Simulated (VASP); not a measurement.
## IrRu: equation of state with LDA

Crystal: IrRu.

```xyz
2
Lattice="2.6969 0.0000 0.0000 -1.3484 2.3356 0.0000 0.0000 0.0000 4.2943" Properties=species:S:1:pos:R:3 pbc="T T T"
Ir    0.0000    0.0000    2.1472
Ru    1.3484    0.7785    0.0000
```

The cell comes from a database or a generator and needn't be the stable form of this composition.

```
Program             : VASP 6.6.1
Task                : equation of state
Functional          : LDA
Potentials or basis : VASP PAW LDA potentials, release 64 (Ir, Ru_pv)
Cutoff              : 520 eV
k mesh              : 10 × 10 × 6
Occupations         : fermi-dirac, width 0.05 eV
Spin                : no spin polarisation
```

```yaml
Equilibrium_volume: 13.53 Å³/atom
Bulk_modulus_at_fixed_shape_and_positions: 388 GPa
Pressure_derivative_of_the_bulk_modulus: "4.9 (rough: it moves with the points fitted)"
```

Energy against volume, from the lowest point:
```
volume (Å³/atom)  energy (meV/atom)
          12.983              28.60
          13.254               6.92
          13.524               0.00
          13.795               6.19
          14.065              24.03
```

All runs of the series together: 65 s on 1 thread of Intel(R) Xeon(R) Platinum 8375C CPU @ 2.90GHz (Ice Lake), on a shared host.

Caveat: the cell was scaled at fixed shape and fractional positions, which overstates the stiffness of a crystal with free parameters, most of all of layers and chains. Spin-orbit coupling is left out, which matters for the levels of Ir.
